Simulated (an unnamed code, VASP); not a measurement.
# SiO2 (P3_121) in two plane-wave programs

Aim: how closely do two programs agree when they are given the same cell, functional and k mesh? The cell is taken from a series of runs on this material, whose earlier steps may have relaxed, scaled, displaced or heated it; both programs get it as it stands.

Calculated with the unnamed code; plane waves, with VASP 6.6.1 beside it; PBEsol.

### 1. The structure

The structure is trigonal, space group P3_121 (No. 152). Conventional cell: a = 4.948 Å, b = 4.948 Å, c = 5.441 Å, α = 90.00°, β = 90.00°, γ = 120.00°. Nearest to Si lie 4 O at 1.62 Å. Nearest to O lie 2 Si at 1.62 Å. Farther neighbours and most contacts between anions are not listed.

### 2. The unnamed code: single point, PBEsol, pair 1

The unnamed code runs on its PAW soft_1 files.

A single point takes one fixed geometry, so differences don't come from the geometry; what else differs is listed under the comparison.

File input.yaml:

```yaml
crystal:
  lattice:
    - [4.94840307, 0.0, 0.0]
    - [-2.47420154, 4.28544277, 0.0]
    - [0.0, 0.0, 5.44132159]
  atoms:
    - { symbol: Si, position: [0.529716, 0.529716, 0.0] }
    - { symbol: Si, position: [-5.551115123126e-17, 0.470284, 0.6666666666667] }
    - { symbol: Si, position: [0.470284, 0.0, 0.3333333333333] }
    - { symbol: O, position: [0.267083, 0.412486, 0.7853876666667] }
    - { symbol: O, position: [0.587514, 0.854597, 0.118721] }
    - { symbol: O, position: [0.145403, 0.732917, 0.4520543333333] }
    - { symbol: O, position: [0.412486, 0.267083, 0.2146123333333] }
    - { symbol: O, position: [0.732917, 0.145403, 0.5479456666667] }
    - { symbol: O, position: [0.854597, 0.587514, 0.881279] }
basis:
  ecutwfc: 750.0
  ecutrho_ratio: 4
  xc_grid: 2
  fft_grid_basis: typed
  precision: f64
kpoints:
  mp_grid: { grid: [2, 2, 2], shift: [0.25, 0.25, 0.25] }
  band_path: { path: [VBM, CBM], npoints: 1 }
hamiltonian:
  xc: pbesol
  pseudopotentials:
    kind: paw
    xc_functional: pbe
    paw: { folder: soft_1, O: "soft_1/O.paw", Si: "soft_1/Si.paw" }
scf:
  max_iter: 100
  self_checks: high
  occupations: { method: fixed }
output:
  forces: true
checkpoint:
  write: "../host.e750.run"
  compress: false
  write_wavefunctions: true
  write_every: 100000
```

On the command line:

```bash
dft run input.yaml --threads 32 --pin off --max-ram 84787MiB --backend cpu --events-out ev --progress --plain --runs-dir out
```

Numbers of over 12 decimals in the logs are rounded to 6 here.

The program printed:

```text
Warning: crystal.symmetry: narrowed to the stabiliser of the k-point mesh — unitary ops 6 → 1; excluded 5 operations that carry the 2×2×2 mesh (shift [0.25, 0.25, 0.25]) neither onto itself nor onto its reverse (the run samples exactly the mesh kpoints.mp_grid names, as under crystal.symmetry.detect: false, and its converged state has the mesh's symmetry, not the crystal's; ε∞, the Born charges and the force constant
Engine: dft, aarch64-unknown-linux-gnu
Pseudopotentials: kind: paw
Pseudopotential: Si, paw, valence charge 4, recommended cutoff 420 eV (normal), soft_1/Si.paw
Pseudopotential: O, paw, valence charge 6, recommended cutoff 420 eV (normal), soft_1/O.paw
Functional definition: PBEsol
  exchange = pbesol_x
  correlation = pbesol_c
Crystal: 9 atoms, lattice volume = 115.389 Å³
Basis set: ecut = 750 eV, 5365 PW (Γ), exchange–correlation on 90×90×100 points (8 copies of the dense FFT grid, shifted against one another)
Bands: 33, of which v1, the nominal top of the filled ones, is band 24 counted from 1 (23 counted from 0)
Symmetry: 1 space group operations
k-points: 8
Non-local potential: Si, projectors of the file, l = 0: 2, l = 1: 2, l = 2: 1
Non-local potential: O, projectors of the file, l = 0: 2, l = 1: 2, l = 2: 1
PAW form: soft (Blöchl's): semilocal exchange-correlation on the pseudo side does not see the compensation charge
PAW frozen core: Si, regenerated for the run's functional, and the local potential with it (the file was generated under x = pbe(κ = 0.804, μ = 0.219515), c = pbe(β = 0.066725))
PAW frozen core: O, regenerated for the run's functional, and the local potential with it (the file was generated under x = pbe(κ = 0.804, μ = 0.219515), c = pbe(β = 0.066725))
PAW one-centre angular grid: Si, 110 points (default); XC on 64 Gauss nodes
PAW one-centre angular grid: O, 110 points (default); XC on 64 Gauss nodes
Initial density: superposition of atomic densities (chi_scale 0.1, normalization cell, long waves kept (reshape's long-wave potential 0.01 eV rms))
Initial wavefunctions: pseudopotential atomic-orbital guess
Functional: x = pbesol(κ = 0.804, μ = 0.123457), c = pbesol(β = 0.046)
SCF iter   1: F=—  HF=-5244.232905 eV  |Δ(HF+E_count)|=         —  Δρ=1.22e-1  dr2=1.55e1  Hψ=1172
preconditioner: auto → Resta (q_TF=auto, 2.357 Å⁻¹)  ε∞=2.8  [insulator: Δε(μ)=7.745 eV  Ē_g=17.832 eV  n_scr=22 (ndim 8)  ℏωp=23.9 eV  f_vac=0.005  ε∞_Penn≈2.8]
SCF iter   2: F=—  HF=-5240.000211 eV  |Δ(HF+E_count)|=    4.23e0  Δρ=4.27e-2  dr2=8.69e-1  Hψ=605
SCF iter   3: F=—  HF=-5239.908059 eV  |Δ(HF+E_count)|=   9.22e-2  Δρ=2.06e-2  dr2=2.73e-1  Hψ=263
SCF iter   4: F=—  HF=-5239.904600 eV  |Δ(HF+E_count)|=   3.46e-3  Δρ=1.54e-3  dr2=2.30e-3  Hψ=451
SCF iter   5: F=—  HF=-5239.909368 eV  |Δ(HF+E_count)|=   4.77e-3  Δρ=3.58e-4  dr2=2.03e-4  Hψ=447
SCF iter   6: F=—  HF=-5239.909650 eV  |Δ(HF+E_count)|=   2.82e-4  Δρ=2.13e-4  dr2=4.50e-5  Hψ=419
SCF iter   7: F=—  HF=-5239.909659 eV  |Δ(HF+E_count)|=   9.00e-6  Δρ=1.08e-4  dr2=1.12e-5  Hψ=412
SCF iter   8: F=—  HF=-5239.909664 eV  |Δ(HF+E_count)|=   4.54e-6  Δρ=2.85e-5  dr2=8.81e-7  Hψ=372
SCF iter   9: F=-5239.909665 eV  HF=-5239.909665 eV  |Δ(HF+E_count)|=   8.20e-7  Δρ=5.38e-6  dr2=2.59e-8  Hψ=1873
SCF 1 converged in 9 iterations: F = -5239.909665 eV  dr2 = 2.59e-8
  greatest PAW one-centre occupation: 0.859 electrons in one spin orbital (limit 2), on the O atom at site 7 (counted from 0), in its partial waves of l = 0
NSCF: frozen V_eff on 112 k-points
NSCF: frozen V_eff on 112 k-points
[...]
SCF converged after 9 iterations
Free energy (F): -5239.909665 eV
Harris-Foulkes:  -5239.909665 eV  (|F-HF|=1.68e-8)
Internal energy: -5239.909665 eV  (E = F + TS)
E sigma→0 (E₀):  -5239.909665 eV
Fermi energy:    2.194576 eV
--- Per-component energies (eV) ---
  E_band       = -216.793392
  E_kinetic    = 1161.013564
  E_local      = -2937.267966  (includes V_loc(G=0)·N_el)
  E_nonlocal   = 382.963618
  E_hartree    = 1070.686105
  E_xc         = -594.776222
  E_vxc        = -691.415335  (∫ρ·V_xc dr)
  E_paw        = -2442.060282  (= ΣΔE_a)
  E_vpaw       = -273.459262  (= ΣTr[D̂ρ^β])
  E_aug_tail   = 0.000413  (compensation charges beyond the density's cutoff)
  E_ewald      = -1880.775304
  E_core_change = 0.306410  (= ΣΔE_core)
  E_smearing   = -0.000000  (= −TS)
  E_closure    = 0.000000  (closes the sum)
  Σ components = -5239.909665   (vs F -5239.909665, Δ=0.00e0)
--- Forces (eV/Å), atoms counted from 1 ---
  atom   1  Si     0.00114417     0.00136764    -0.00000221
  atom   2  Si     0.00169212     0.00265951     0.00196968
  atom   3  Si     0.00085658     0.00271660    -0.00213312
  atom   4  O     -0.00327793     0.00388277    -0.00209081
  atom   5  O     -0.00136682    -0.00113979     0.00244788
  atom   6  O      0.00477678    -0.00712539     0.00161261
  [... 3 more lines of this table ...]
  max |Σ_I F_I| component: 9.43e-6 eV/Å
--- Band table (eV; the first three rows and the last of 8) ---
  k-point 0: bands = ["-16.8407", "-15.7987", "-15.3488", "-14.8853", "-14.8557", "-14.8311", "-6.2346", "-5.3860", "-3.3998", "-3.1376", "-2.9287", "-2.6915", "-0.8496", "-0.5244", "-0.3320", "0.0162
  k-point 1: bands = ["-16.6339", "-16.2429", "-15.1009", "-14.8827", "-14.8550", "-14.8345", "-6.6539", "-4.5645", "-3.8627", "-3.1605", "-3.0122", "-2.4785", "-0.8131", "-0.5033", "-0.2665", "-0.006
  k-point 2: bands = ["-16.6851", "-15.8832", "-15.4407", "-14.9008", "-14.8707", "-14.8423", "-6.1363", "-5.2258", "-3.6141", "-3.1392", "-2.9269", "-2.4993", "-0.8616", "-0.5121", "-0.3581", "-0.092
  k-point 7: bands = ["-16.4252", "-15.9572", "-15.6408", "-14.9279", "-14.8950", "-14.8639", "-5.7623", "-5.0667", "-4.2540", "-2.9860", "-2.7064", "-2.6395", "-0.9748", "-0.6612", "-0.4189", "0.2217
```

It took 14 s on 32 threads of Arm Neoverse V2, shared host; peak memory 1.6 GiB.

### 3. VASP: single point, PBEsol, pair 1

The same cell, functional and mesh now go to VASP, with its own data sets.

Lines of VASP's logs that name or quote its potential files are left out.

File INCAR:

```
SYSTEM = SiO2
PREC = Accurate
ENCUT = 520
EDIFF = 1E-06
NELM = 120
ISMEAR = 0
SIGMA = 0.01
LREAL = .FALSE.
ALGO = Normal
GGA = PS
NBANDS = 33
LORBIT = 11
LWAVE = .FALSE.
LCHARG = .FALSE.
ISIF = 2
ISYM = 0
LASPH = .TRUE.
GGA_COMPAT = .FALSE.
EFERMI = MIDGAP
KPAR = 8
```

File POSCAR:

```
SiO2
1.0
    4.9484030700      0.0000000000      0.0000000000
   -2.4742015400      4.2854427700      0.0000000000
    0.0000000000      0.0000000000      5.4413215900
Si O
3 6
Direct
    0.5297200000      0.5297200000      1.0000000000
    1.0000000000      0.4702800000      0.6666666667
    0.4702800000      1.0000000000      0.3333333333
    0.2670833333      0.4124866667      0.7853866667
    0.5875133333      0.8545966667      0.1187200000
    0.1454033333      0.7329166667      0.4520533333
    0.4124866667      0.2670833333      0.2146133333
    0.7329166667      0.1454033333      0.5479466667
    0.8545966667      0.5875133333      0.8812800000
```

File KPOINTS:

```
Points of the shifted mesh
8
Reciprocal
 0.1250000000  0.1250000000  0.1250000000 1
 0.1250000000  0.1250000000  0.6250000000 1
 0.1250000000  0.6250000000  0.1250000000 1
 0.1250000000  0.6250000000  0.6250000000 1
 0.6250000000  0.1250000000  0.1250000000 1
 0.6250000000  0.1250000000  0.6250000000 1
 0.6250000000  0.6250000000  0.1250000000 1
 0.6250000000  0.6250000000  0.6250000000 1
```

PAW data sets: Si and O (PBE family, release 64).

On the command line:

```bash
mpirun -np 8 vasp_std
```

The program printed:

```text
[banner, memory and clock lines left out]
running    8 mpi-ranks, on    1 nodes
 distrk:  each k-point on    1 cores,    8 groups
 distr:  one band on    1 cores,    1 groups

 POSCAR found type information on POSCAR SiO
 POSCAR found :  2 types and       9 ions
|                                                                             |
|           W    W    AA    RRRRR   N    N  II  N    N   GGGG   !!!           |
|           W    W   A  A   R    R  NN   N  II  NN   N  G    G  !!!           |
|           W    W  A    A  R    R  N N  N  II  N N  N  G       !!!           |
|           W WW W  AAAAAA  RRRRR   N  N N  II  N  N N  G  GGG   !            |
|           WW  WW  A    A  R   R   N   NN  II  N   NN  G    G                |
|           W    W  A    A  R    R  N    N  II  N    N   GGGG   !!!           |
|                                                                             |
|     For optimal performance we recommend to set                             |
|       NCORE = 2 up to number-of-cores-per-socket                            |
|     NCORE specifies how many cores store one orbital (NPAR=cpu/NCORE).      |
|     This setting can greatly improve the performance of VASP for DFT.       |
|     The default, NCORE=1 might be grossly inefficient on modern             |
|     multi-core architectures or massively parallel machines. Do your        |
|     Unfortunately you need to use the default for GW and RPA                |
|     calculations (for HF NCORE is supported but not extensively tested      |
|     yet).                                                                   |
|                                                                             |

|                                                                             |
|               ----> ADVICE to this user running VASP <----                  |
|                                                                             |
|     You enforced a specific xc type in the INCAR file but a different       |
|     [... a line on the potential file left out ...]
|     I HOPE YOU KNOW WHAT YOU ARE DOING!                                     |
|                                                                             |

 LDA part: xc-table for (Slater+PW92), standard interpolation
 POSCAR, INCAR and KPOINTS ok, starting setup
 FFT: planning ... GRIDC
 FFT: planning ... GRID_SOFT
 FFT: planning ... GRID
 WAVECAR not read
 entering main loop
       N       E                     dE             d eps       ncg     rms          rms(c)
DAV:   1     0.279900976435E+03    0.27990E+03   -0.25347E+04   528   0.135E+03
DAV:   2    -0.639844230379E+02   -0.34389E+03   -0.33332E+03   673   0.310E+02
DAV:   3    -0.824303056209E+02   -0.18446E+02   -0.18373E+02   656   0.762E+01
DAV:   4    -0.826356472435E+02   -0.20534E+00   -0.20510E+00   664   0.897E+00
DAV:   5    -0.826388242270E+02   -0.31770E-02   -0.31758E-02   672   0.110E+00    0.245E+01
DAV:   6    -0.740896432212E+02    0.85492E+01   -0.32344E+01   623   0.302E+01    0.120E+01
DAV:   7    -0.740327634733E+02    0.56880E-01   -0.89231E-01   672   0.468E+00    0.441E+00
DAV:   8    -0.740038257724E+02    0.28938E-01   -0.42677E-02   640   0.159E+00    0.155E+00
DAV:   9    -0.740085339128E+02   -0.47081E-02   -0.17537E-02   672   0.979E-01    0.336E-01
DAV:  10    -0.740102329442E+02   -0.16990E-02   -0.33561E-03   640   0.303E-01    0.969E-02
DAV:  11    -0.740102151541E+02    0.17790E-04   -0.10421E-03   664   0.187E-01    0.235E-02
DAV:  12    -0.740102187347E+02   -0.35806E-05   -0.40964E-05   664   0.379E-02    0.166E-02
DAV:  13    -0.740102221123E+02   -0.33776E-05   -0.10432E-05   664   0.175E-02    0.542E-03
DAV:  14    -0.740102231637E+02   -0.10514E-05   -0.11578E-06   536   0.592E-03    0.123E-03
DAV:  15    -0.740102232430E+02   -0.79324E-07   -0.22517E-07   464   0.276E-03
   1 F= -.74010223E+02 E0= -.74010223E+02  d E =0.000000E+00
```

Hardware: 8 MPI ranks of AMD EPYC 7R43 (Zen 3), shared host.

From OUTCAR (step 3):

```text
ion  position               nearest neighbor table
   1  0.530  0.530  0.000-   9 1.62   5 1.62   4 1.62   7 1.62   2 3.08   2 3.08   3 3.08   3 3.08

   k-points           NKPTS =      8   k-points in BZ     NKDIM =      8   number of bands    NBANDS=     33

   dimension x,y,z NGX =    40 NGY =   40 NGZ =   40
   dimension x,y,z NGXF=    80 NGYF=   80 NGZF=   80

   ENCUT  =  520.0 eV  38.22 Ry    6.18 a.u.   9.20  9.20 10.12*2*pi/ulx,y,z

   NELECT =      48.0000    total number of electrons

 k-points in reciprocal lattice and weights: Points of the shifted mesh
   0.12500000  0.12500000  0.12500000       0.125
   0.12500000  0.12500000  0.62500000       0.125
   0.12500000  0.62500000  0.12500000       0.125
   0.12500000  0.62500000  0.62500000       0.125
   0.62500000  0.12500000  0.12500000       0.125
   0.62500000  0.12500000  0.62500000       0.125
   0.62500000  0.62500000  0.12500000       0.125
   0.62500000  0.62500000  0.62500000       0.125

 average (electrostatic) potential at core
       1 -86.3955       2 -86.3952       3 -86.3952       4 -72.4784       5 -72.4773
       6 -72.4782       7 -72.4784       8 -72.4782       9 -72.4773

 E-fermi :   4.1018

 k-point     1 :       0.1250    0.1250    0.1250
  band No.  band energies     occupation
    ...
     20      -0.3448      2.00000
     21      -0.0456      2.00000
     22       0.0715      2.00000
     23       0.5252      2.00000
     24       0.7714      2.00000
     25       7.3924      0.00000
     26       9.7836      0.00000
     27      10.0529      0.00000
     28      10.3046      0.00000
     29      10.6725      0.00000
    ...

 k-point     2 :       0.1250    0.1250    0.6250
  band No.  band energies     occupation
    ...
     20      -0.4595      2.00000
     21      -0.1841      2.00000
     22       0.3014      2.00000
     23       0.5787      2.00000
     24       0.7429      2.00000
     25       8.2629      0.00000
     26       9.4525      0.00000
     27       9.8984      0.00000
     28      10.1675      0.00000
     29      10.8103      0.00000
    ...

 k-point     3 :       0.1250    0.6250    0.1250
  band No.  band energies     occupation
    ...
     20      -0.3595      2.00000
     21      -0.1296      2.00000
     22       0.1211      2.00000
     23       0.5156      2.00000
     24       0.8112      2.00000
     25       8.0787      0.00000
     26       9.8385      0.00000
     27      10.2288      0.00000
     28      10.4542      0.00000
     29      10.8078      0.00000
    ...

  Total        0.3421590      0.3596233      0.3590058      0.0156475      0.0050768     -0.0091855
  in kB        4.7508723      4.9933641      4.9847899      0.2172656      0.0704913     -0.1275411
  external PRESSURE =       4.9096754 kB  Pullay stress =       0.0000000 kB

  energy-cutoff  :      520.00
  volume of cell :      115.39
      direct lattice vectors                 reciprocal lattice vectors
     4.948403070  0.000000000  0.000000000     0.202085397  0.116674059  0.000000000
    -2.474201540  4.285442770  0.000000000     0.000000000  0.233348117  0.000000000
     0.000000000  0.000000000  5.441321590     0.000000000  0.000000000  0.183778882

 POSITION                                       TOTAL-FORCE (eV/Angst)
 -----------------------------------------------------------------------------------
      1.31063      2.27008      0.00000         0.008854      0.014682     -0.000003
     -1.16357      2.01536      3.62755         0.009412     -0.010615      0.002015
      2.32713      0.00000      1.81377        -0.014502      0.002744     -0.002221
      0.30106      1.76769      4.27354         0.009429     -0.003689     -0.009418
      0.79281      3.66233      0.64599        -0.001243      0.013804     -0.004473
     -1.09387      3.14087      2.45977        -0.008183     -0.014480     -0.005219
      1.38033      1.14457      1.16778        -0.007424      0.006171      0.009455
      3.26701      0.62312      2.98155        -0.008716     -0.013746      0.005003
      2.77526      2.51775      4.79533         0.012372      0.005130      0.004861
 -----------------------------------------------------------------------------------
    total drift:                                0.000041      0.000235     -0.000000

  FREE ENERGIE OF THE ION-ELECTRON SYSTEM (eV)
  ---------------------------------------------------
  free  energy   TOTEN  =       -74.0102232430 eV

  energy  without entropy=      -74.0102232430  energy(sigma->0) =      -74.01022324

 total charge
# of ion       s       p       d       tot
------------------------------------------
    1        0.646   0.997   0.000   1.644
    2        0.646   0.997   0.000   1.644
    3        0.646   0.997   0.000   1.644
    4        1.545   3.678   0.000   5.223
    5        1.545   3.678   0.000   5.223
    6        1.545   3.678   0.000   5.223
    7        1.545   3.678   0.000   5.223
    8        1.545   3.678   0.000   5.223
    9        1.545   3.678   0.000   5.223
--------------------------------------------------
tot         11.210  25.058   0.000  36.268

[... 3 further parts left out ...]
```

The run ends at a pressure of 0.49 GPa, with forces up to 0.017 eV/Å.

### 4. Side by side

Known differences besides the potentials themselves: fixed occupations in the unnamed code, narrow Gaussian smearing in VASP; the cutoff is 750 eV in the unnamed code and 520 eV in VASP; the unnamed code makes its cores anew for this functional, VASP keeps those of its PBE data sets. Total energies have different zeros and are not compared.

Compared:

```
              quantity  unnamed  VASP  difference
gap on the k mesh (eV)   6.584  6.581      +0.003
```

The largest component of a force difference here is 15 meV/Å. A gap on the mesh is an upper bound, since the band edges may lie between its points.

[end of part 1 of 2]

[Lines on the potential files, build, host, timing and source positions are cut from VASP's logs without a mark.]

[Logs are printed without paths, hosts, clocks, repeated set-up lines and the standing remarks that a program may print on its own settings, such as how far it seeks lower states.]

[Hosts, paths, dates, database ids (printed as entryN), source tags and the programs' standing remarks are cut or masked in the printed files.]

[VASP runs that did not converge can be left out without a line of their own.]
